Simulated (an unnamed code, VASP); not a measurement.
# VRu: VASP beside the unnamed code, part 2 of 2

Wanted: the spread between two codes on one cell, functional and k mesh. The cell is taken from a series of runs on this material, whose earlier steps may have relaxed, scaled, displaced or heated it; both programs get it as it stands.

VASP 6.6.1 and the unnamed code.

So far: The structure; VASP: zone-centre phonons, PBEsol.

## Step 3: unnamed code: zone-centre phonons, PBEsol

Level of this step: the unnamed code beside VASP: Kohn-Sham DFT, plane waves, PBEsol (unnamed code).

The unnamed code runs on its PAW soft_1 files.

The same cell, functional, mesh and smearing now go to the unnamed code, which takes its cutoff from its data sets.

input.yaml

```yaml
crystal:
  lattice:
    - [2.941202675, 0.0, 0.0]
    - [0.0, 2.941202675, 0.0]
    - [0.0, 0.0, 2.941202675]
  atoms:
    - { symbol: V, position: [0.5, 0.5, 0.5] }
    - { symbol: Ru, position: [0.0, 0.0, 0.0] }
kpoints:
  mp_grid: { grid: [16, 16, 16] }
hamiltonian:
  xc: pbesol
  pseudopotentials: { kind: paw, paw: { folder: soft_1 }, xc_functional: pbe }
scf:
  occupations: { method: gaussian, width: 0.15 }
output:
  eigenvalues: true
phonons:
  method: dfpt
  qmesh: [4, 4, 4]
  temperatures: { t_max: 1000, t_step: 50 }
  qpath:
    path:
      - [[0.0, 0.0, 0.0], [0.0, 0.5, 0.0], [0.5, 0.5, 0.0], [0.0, 0.0, 0.0], [0.5, 0.5, 0.5], [0.0, 0.5, 0.0]]
      - [[0.5, 0.5, 0.5], [0.5, 0.5, 0.0]]
    npoints: 10
```

Launch:

```
dft run input.yaml --threads 4 --pin off --max-ram 10240MiB --backend cpu --events-out ev --progress --plain --runs-dir out
```

Numbers of over 12 decimals in the logs are rounded to 6 here.

Log:

```text
Engine: dft, aarch64-unknown-linux-gnu
Pseudopotentials: kind: paw
Pseudopotential: V, paw, valence charge 13, recommended cutoff 420 eV (normal), soft_1/V.paw
Pseudopotential: Ru, paw, valence charge 16, recommended cutoff 420 eV (normal), soft_1/Ru.paw
Functional definition: PBEsol
  exchange = pbesol_x
  correlation = pbesol_c
Crystal: 2 atoms, lattice volume = 25.443 Å³
Basis set: ecut = 420 eV, 485 PW (Γ), exchange–correlation on 40×40×40 points (8 copies of the dense FFT grid, shifted against one another)
Bands: 19, of which v1, the nominal top of the filled ones, is band 15 counted from 1 (14 counted from 0)
Symmetry: 48 space group operations
k-points: 165 of 4096
Non-local potential: V, projectors of the file, l = 0: 3, l = 1: 2, l = 2: 3, l = 3: 1
Non-local potential: Ru, projectors of the file, l = 0: 3, l = 1: 2, l = 2: 2, l = 3: 1
PAW form: soft (Blöchl's): semilocal exchange-correlation on the pseudo side does not see the compensation charge
PAW frozen core: V, regenerated for the run's functional, and the local potential with it (the file was generated under x = pbe(κ = 0.804, μ = 0.219515), c = pbe(β = 0.066725))
PAW frozen core: Ru, regenerated for the run's functional, and the local potential with it (the file was generated under x = pbe(κ = 0.804, μ = 0.219515), c = pbe(β = 0.066725))
PAW one-centre angular grid: V, 590 points (default); XC on 64 Gauss nodes
PAW one-centre angular grid: Ru, 590 points (default); XC on 64 Gauss nodes
Initial density: superposition of atomic densities (chi_scale 0.1, normalization cell, long waves kept (reshape's long-wave potential 0.00 eV rms))
Initial wavefunctions: pseudopotential atomic-orbital guess
Functional: x = pbesol(κ = 0.804, μ = 0.123457), c = pbesol(β = 0.046)
SCF iter   1: F=—  HF=-8707.526260 eV  |F-HF|=—  |Δ(HF+E_count)|=         —  Δρ=3.67e-1  dr2=5.36e1  ethr=3.10e-3  ⟨swp⟩=5.0  Hψ=12492  notcnv=0
preconditioner: auto → none  [metal: Δε(μ)=0.019 eV  Ē_g=4.973 eV  σ=0.150 eV  W_gap=0.07  n_scr=6 (ndim 8)  ℏωp=26.5 eV  f_vac=0.000  D(μ)=2.25/eV (n_scr^D=26)  sad-step TF]
SCF iter   2: F=—  HF=-8705.281682 eV  |F-HF|=—  |Δ(HF+E_count)|=    2.24e0  Δρ=3.13e-1  dr2=3.88e1  ethr=3.10e-3  ⟨swp⟩=2.4  Hψ=7235  notcnv=0  defer=4
SCF iter   3: F=—  HF=-8702.483429 eV  |F-HF|=—  |Δ(HF+E_count)|=    2.80e0  Δρ=5.80e-2  dr2=1.09e0  ethr=3.10e-3  ⟨swp⟩=3.1  Hψ=6928  notcnv=0  defer=3
SCF iter   4: F=—  HF=-8702.273998 eV  |F-HF|=—  |Δ(HF+E_count)|=   2.09e-1  Δρ=1.78e-2  dr2=4.73e-2  ethr=3.10e-3  ⟨swp⟩=2.7  Hψ=6540  notcnv=0  defer=3
SCF iter   5: F=—  HF=-8702.271502 eV  |F-HF|=—  |Δ(HF+E_count)|=   2.50e-3  Δρ=9.57e-3  dr2=3.07e-2  ethr=1.63e-4  ⟨swp⟩=2.0  Hψ=6249  notcnv=0  defer=2
SCF iter   6: F=—  HF=-8702.268718 eV  |F-HF|=—  |Δ(HF+E_count)|=   2.78e-3  Δρ=3.68e-3  dr2=5.05e-3  ethr=1.06e-4  ⟨swp⟩=1.0  Hψ=3140  notcnv=0  defer=2
SCF iter   7: F=—  HF=-8702.268285 eV  |F-HF|=—  |Δ(HF+E_count)|=   4.33e-4  Δρ=1.05e-3  dr2=4.10e-4  ethr=1.74e-5  ⟨swp⟩=1.0  Hψ=3140  notcnv=0  defer=2
SCF iter   8: F=—  HF=-8702.268253 eV  |F-HF|=—  |Δ(HF+E_count)|=   3.21e-5  Δρ=1.78e-4  dr2=1.01e-5  ethr=1.42e-6  ⟨swp⟩=1.1  Hψ=3153  notcnv=0  defer=2
SCF iter   9: F=—  HF=-8702.268253 eV  |F-HF|=—  |Δ(HF+E_count)|=   4.09e-7  Δρ=2.75e-5  dr2=1.41e-7  ethr=3.50e-8  ⟨swp⟩=2.3  Hψ=4195  notcnv=0  defer=2
SCF iter  10: F=—  HF=-8702.268255 eV  |F-HF|=—  |Δ(HF+E_count)|=   1.97e-6  Δρ=7.79e-6  dr2=1.63e-8  ethr=4.85e-10  ⟨swp⟩=2.3  Hψ=4746  notcnv=0  defer=3
SCF iter  11: F=—  HF=-8702.268255 eV  |F-HF|=—  |Δ(HF+E_count)|=   2.60e-9  Δρ=3.95e-7  dr2=4.16e-11  ethr=5.62e-11  ⟨swp⟩=2.3  Hψ=4125  notcnv=0  defer=3
SCF iter  12: F=-8702.268255 eV  HF=-8702.268255 eV  |F-HF|=0.00e0  |Δ(HF+E_count)|=  5.46e-12  Δρ=3.34e-8  dr2=1.68e-13  ethr=1.00e-12  ⟨swp⟩=5.2  Hψ=12312  notcnv=0
the search or the solves at the SCF's close seem to have found levels that the self-consistency loop had missed (the run counts 5). By its estimate they hold under 1e-12 electrons; where the run keeps them, the occupations were computed again with them
SCF 1 converged in 12 iterations: F = -8702.268255 eV  dr2 = 1.68e-13
  greatest PAW one-centre occupation: 1.000 electrons in one spin orbital (limit 2), on the Ru atom at site 1 (counted from 0), in its partial waves of l = 0
phonons: the bands overlap, so this run is a metal and interpolates without the dipole-dipole term. If the crystal is really an insulator or semiconductor, its LO-TO splitting is missing
NSCF: frozen V_eff on 165 k-points
NSCF: frozen V_eff on 405 k-points
DFPT response loops at q = (0, 0, 0) (fractional): preconditioner auto → Kerker (q_TF=auto, 2.788 Å⁻¹) (partly filled bands, converged f_vac=0.000); β = 1.00, the filter's whole step (`scf.mixing.beta` (0.50) is not read by the response loops under this deck's `scf.mixing.preconditioner`; to damp them name `kerker` or `kerker_dos`, under which they read `scf.mixing.beta`, and type it under 1.00, their step now; both keys bind the ground state too); Broyden in place of MSR1
NSCF: frozen V_eff on 2592 k-points
DFPT response loops at q = (0, 0, 0.25) (fractional): mixed as the last ones told, above
NSCF: frozen V_eff on 1458 k-points
DFPT response loops at q = (0, 0, -0.5) (fractional): mixed as the last ones told, above
NSCF: frozen V_eff on 4608 k-points
DFPT response loops at q = (0, 0.25, 0.25) (fractional): mixed as the last ones told, above
NSCF: frozen V_eff on 2592 k-points
DFPT response loops at q = (0, 0.25, -0.5) (fractional): mixed as the last ones told, above
NSCF: frozen V_eff on 1458 k-points
DFPT response loops at q = (0, -0.5, -0.5) (fractional): mixed as the last ones told, above
NSCF: frozen V_eff on 4352 k-points
DFPT response loops at q = (0.25, 0.25, 0.25) (fractional): mixed as the last ones told, above
NSCF: frozen V_eff on 4608 k-points
DFPT response loops at q = (0.25, 0.25, -0.5) (fractional): mixed as the last ones told, above
NSCF: frozen V_eff on 2592 k-points
DFPT response loops at q = (0.25, -0.5, -0.5) (fractional): mixed as the last ones told, above
NSCF: frozen V_eff on 810 k-points
DFPT response loops at q = (-0.5, -0.5, -0.5) (fractional): mixed as the last ones told, above
SCF converged after 12 iterations
Free energy (F): -8702.268255 eV
Harris-Foulkes:  -8702.268255 eV  (|F-HF|=0.00e0)
Internal energy: -8702.235357 eV  (E = F + TS)
E sigma→0 (E₀):  -8702.251806 eV
Entropy (-TS):   -0.032898 eV (-16.449 meV/atom)
Fermi energy:    22.045859 eV
--- Per-component energies (eV) ---
  E_band       = -172.947632
  E_kinetic    = 758.917728
  E_local      = -2163.407828  (includes V_loc(G=0)·N_el)
  E_nonlocal   = 496.940290
  E_hartree    = 797.127158
  E_xc         = -285.179553
  E_vxc        = -362.100794  (∫ρ·V_xc dr)
  E_paw        = -4538.574005  (= ΣΔE_a)
  E_vpaw       = -497.553079  (= ΣTr[D̂ρ^β])
  E_aug_tail   = 0.001748  (compensation charges beyond the density's cutoff)
  E_ewald      = -3768.463871
  E_core_change = 0.402976  (= ΣΔE_core)
  E_smearing   = -0.032898  (= −TS)
  E_closure    = 0.000000  (closes the sum)
  Σ components = -8702.268255   (vs F -8702.268255, Δ=0.00e0)
--- Band table (eV; the first three rows and the last of 165) ---
  k-point 0: bands = [... 11 lower, 19.7747, 19.7747, 19.7747, 22.7226, 22.7226, 24.4779, 24.4779, 24.4779]
  k-point 1: bands = [... 11 lower, 19.7625, 19.7625, 19.8071, 22.6416, 22.7523, 24.3220, 24.3220, 24.4288]
  k-point 2: bands = [... 11 lower, 19.7297, 19.7297, 19.9031, 22.4064, 22.8383, 23.9176, 23.9176, 24.2856]
  k-point 164: bands = [... 11 lower, 19.7188, 19.7188, 19.7188, 22.3790, 22.3790, 23.7640, 23.7640, 31.9862]
--- Phonons (Γ-DFPT): 2 representative perturbations + reference (Σ response iterations 6) ---
  ASR residual: 1.082e-5 → 0.000e0 eV/Å²; symmetrization residual: 1.012e-5 eV/Å²
  ASR residual per site (eV/Å²): 2.35e-6 1.08e-5
  Γ frequencies (cm⁻¹): 0.00 0.00 0.00 118.14 118.14 118.14
--- Phonons (arbitrary-q DFPT): 10 irreducible q on the 4×4×4 mesh ---
  q = [0.0000, 0.0000, 0.0000] (star 1, of the zone-centre solve; hermiticity 1.16e-5, symmetrization 8.04e-12): -0.00 -0.00 0.00 118.14 118.14 118.14
  q = [0.0000, 0.0000, 0.2500] (star 6, 4 solved perturbations in 4032 linear systems a pass and spin channel, the states on 1296 of 4096 k-point pairs; hermiticity 1.30e-6, symmetrization 6.63e-13): 90.08 90.08 143.20 178.01 178.01 230.18
  q = [0.0000, 0.0000, -0.5000] (star 3, 4 solved perturbations in 2268 linear systems a pass and spin channel, the states on 729 of 4096 k-point pairs; hermiticity 3.23e-8, symmetrization 1.03e-8): 116.56 116.56 189.70 209.25 209.25 255.41
  q = [0.0000, 0.2500, 0.2500] (star 12, 4 solved perturbations in 7056 linear systems a pass and spin channel, the states on 2304 of 4096 k-point pairs; hermiticity 2.01e-6, symmetrization 1.83e-13): 41.19 92.76 110.84 158.95 236.72 237.79
  q = [0.0000, 0.2500, -0.5000] (star 12, 6 solved perturbations on 1296 of 4096 k-point pairs; hermiticity 1.61e-6, symmetrization 2.06e-7): 42.05 70.11 118.87 186.53 270.91 283.76
  q = [0.0000, -0.5000, -0.5000] (star 3, 4 solved perturbations in 2268 linear systems a pass and spin channel, the states on 729 of 4096 k-point pairs; hermiticity 5.09e-8, symmetrization 9.90e-11): 69.50 69.50 97.85 157.92 293.05 293.05
  q = [0.2500, 0.2500, 0.2500] (star 8, 2 solved perturbations on 2176 of 4096 k-point pairs; hermiticity 1.65e-6, symmetrization 3.31e-13): -62.95 96.46 96.46 238.34 238.34 240.01
  q = [0.2500, 0.2500, -0.5000] (star 12, 4 solved perturbations in 7056 linear systems a pass and spin channel, the states on 2304 of 4096 k-point pairs; hermiticity 6.72e-7, symmetrization 1.17e-7): 28.14 73.46 159.75 219.47 249.32 263.09
  q = [0.2500, -0.5000, -0.5000] (star 6, 4 solved perturbations in 4032 linear systems a pass and spin channel, the states on 1296 of 4096 k-point pairs; hermiticity 1.33e-6, symmetrization 3.10e-8): 128.45 128.45 160.30 203.69 272.37 272.37
  q = [-0.5000, -0.5000, -0.5000] (star 1, 2 solved perturbations on 405 of 4096 k-point pairs; hermiticity 4.01e-9, symmetrization 2.00e-9): 202.17 202.17 202.17 205.72 205.72 205.72
  sum rule: each row above includes the acoustic sum rule's correction from the zone centre's row sums; it moved no ω² by more than (0.17 cm⁻¹)²
  mesh force constants: q→R imaginary residual 4.44e-18; ASR residual 1.082e-5 → 0.000e0 eV/Å²; symmetrization residual 8.882e-15 eV/Å²
  interpolated dispersion: 62 rows × 6 modes
  density of states and harmonic sums: on the 24×24×24 q-mesh, interpolated from the force constants of a 4×4×4 supercell (no non-analytic term)
  largest difference from the sums on the solved wave vectors: F 5.17e-3 eV, S 5.34e-6 and C_V 4.90e-7 eV/K
  zero-point energy: 0.059818 eV/cell   skipped modes (ω ≤ 0): 69, of them read as no rigid motion or as one in doubt: 66 (1.710e-1 modes/cell left out, lowest -62.95 cm⁻¹)   left out of the sums: 2.85e-2 of the cell's modes: C_V's classical limit lies that fraction below 3 k_B per atom; for a crystal, a wire or a layer, F and S can be off by more, and a phonons.interpolated_qmesh denser along its periods is the remedy for the sampling
```

The job ended after 7.4 min (4 threads of Arm Neoverse V1, shared host; peak memory 3 GiB).

## Step 4: Differences

Known differences besides the potentials themselves: VASP's run holds the zone centre alone; the data sets hold 29 valence electrons in the unnamed code (on its PAW soft_1 files) and 27 in VASP; the cutoff is 420 eV in the unnamed code and 500 eV in VASP; the unnamed code makes its cores anew for this functional, VASP keeps those of its PBE data sets. Total energies have different zeros and are not compared.

Compared:

```csv
quantity,unnamed code,VASP,difference
optical mode 1 to 3 (cm⁻¹),118.1,126.7,-6.77 %
```

Modes are paired by rising frequency, not by their patterns, so a pair may set unlike modes beside each other; they are those without the splitting of longitudinal modes.

## Step 5: Summary of results

```yaml
r_m_s_difference_of_the_optical_zone_centre_modes_each_program_s_sorted_by_frequency_zone_centre_phonons_pbesol: 8.6 cm⁻¹
difference_in_optical_mode_1_to_3_zone_centre_phonons_pbesol: -6.8 %
```

What this shows: The r.m.s. difference of the optical zone-centre modes, each program's sorted by frequency is 8.6 cm⁻¹ (zone-centre phonons, PBEsol). The data sets hold unlike numbers of valence electrons (29 in the unnamed code and 27 in VASP), so part of the differences may come from the potentials. Among the rows given in per cent, the largest difference of the zone-centre phonons, PBEsol pair is in optical mode 1 to 3, -6.8 %. How closely two codes agree says nothing of how well the functional describes the real material.

[Lines on the potential files, build, host, timing and source positions are cut from VASP's logs without a mark.]

[Logs are printed without paths, hosts, clocks, repeated set-up lines and the standing remarks that a program may print on its own settings, such as how far it seeks lower states.]

[Hosts, paths, dates, database ids (printed as entryN), source tags and the programs' standing remarks are cut or masked in the printed files.]

[VASP runs that did not converge can be left out without a line of their own.]
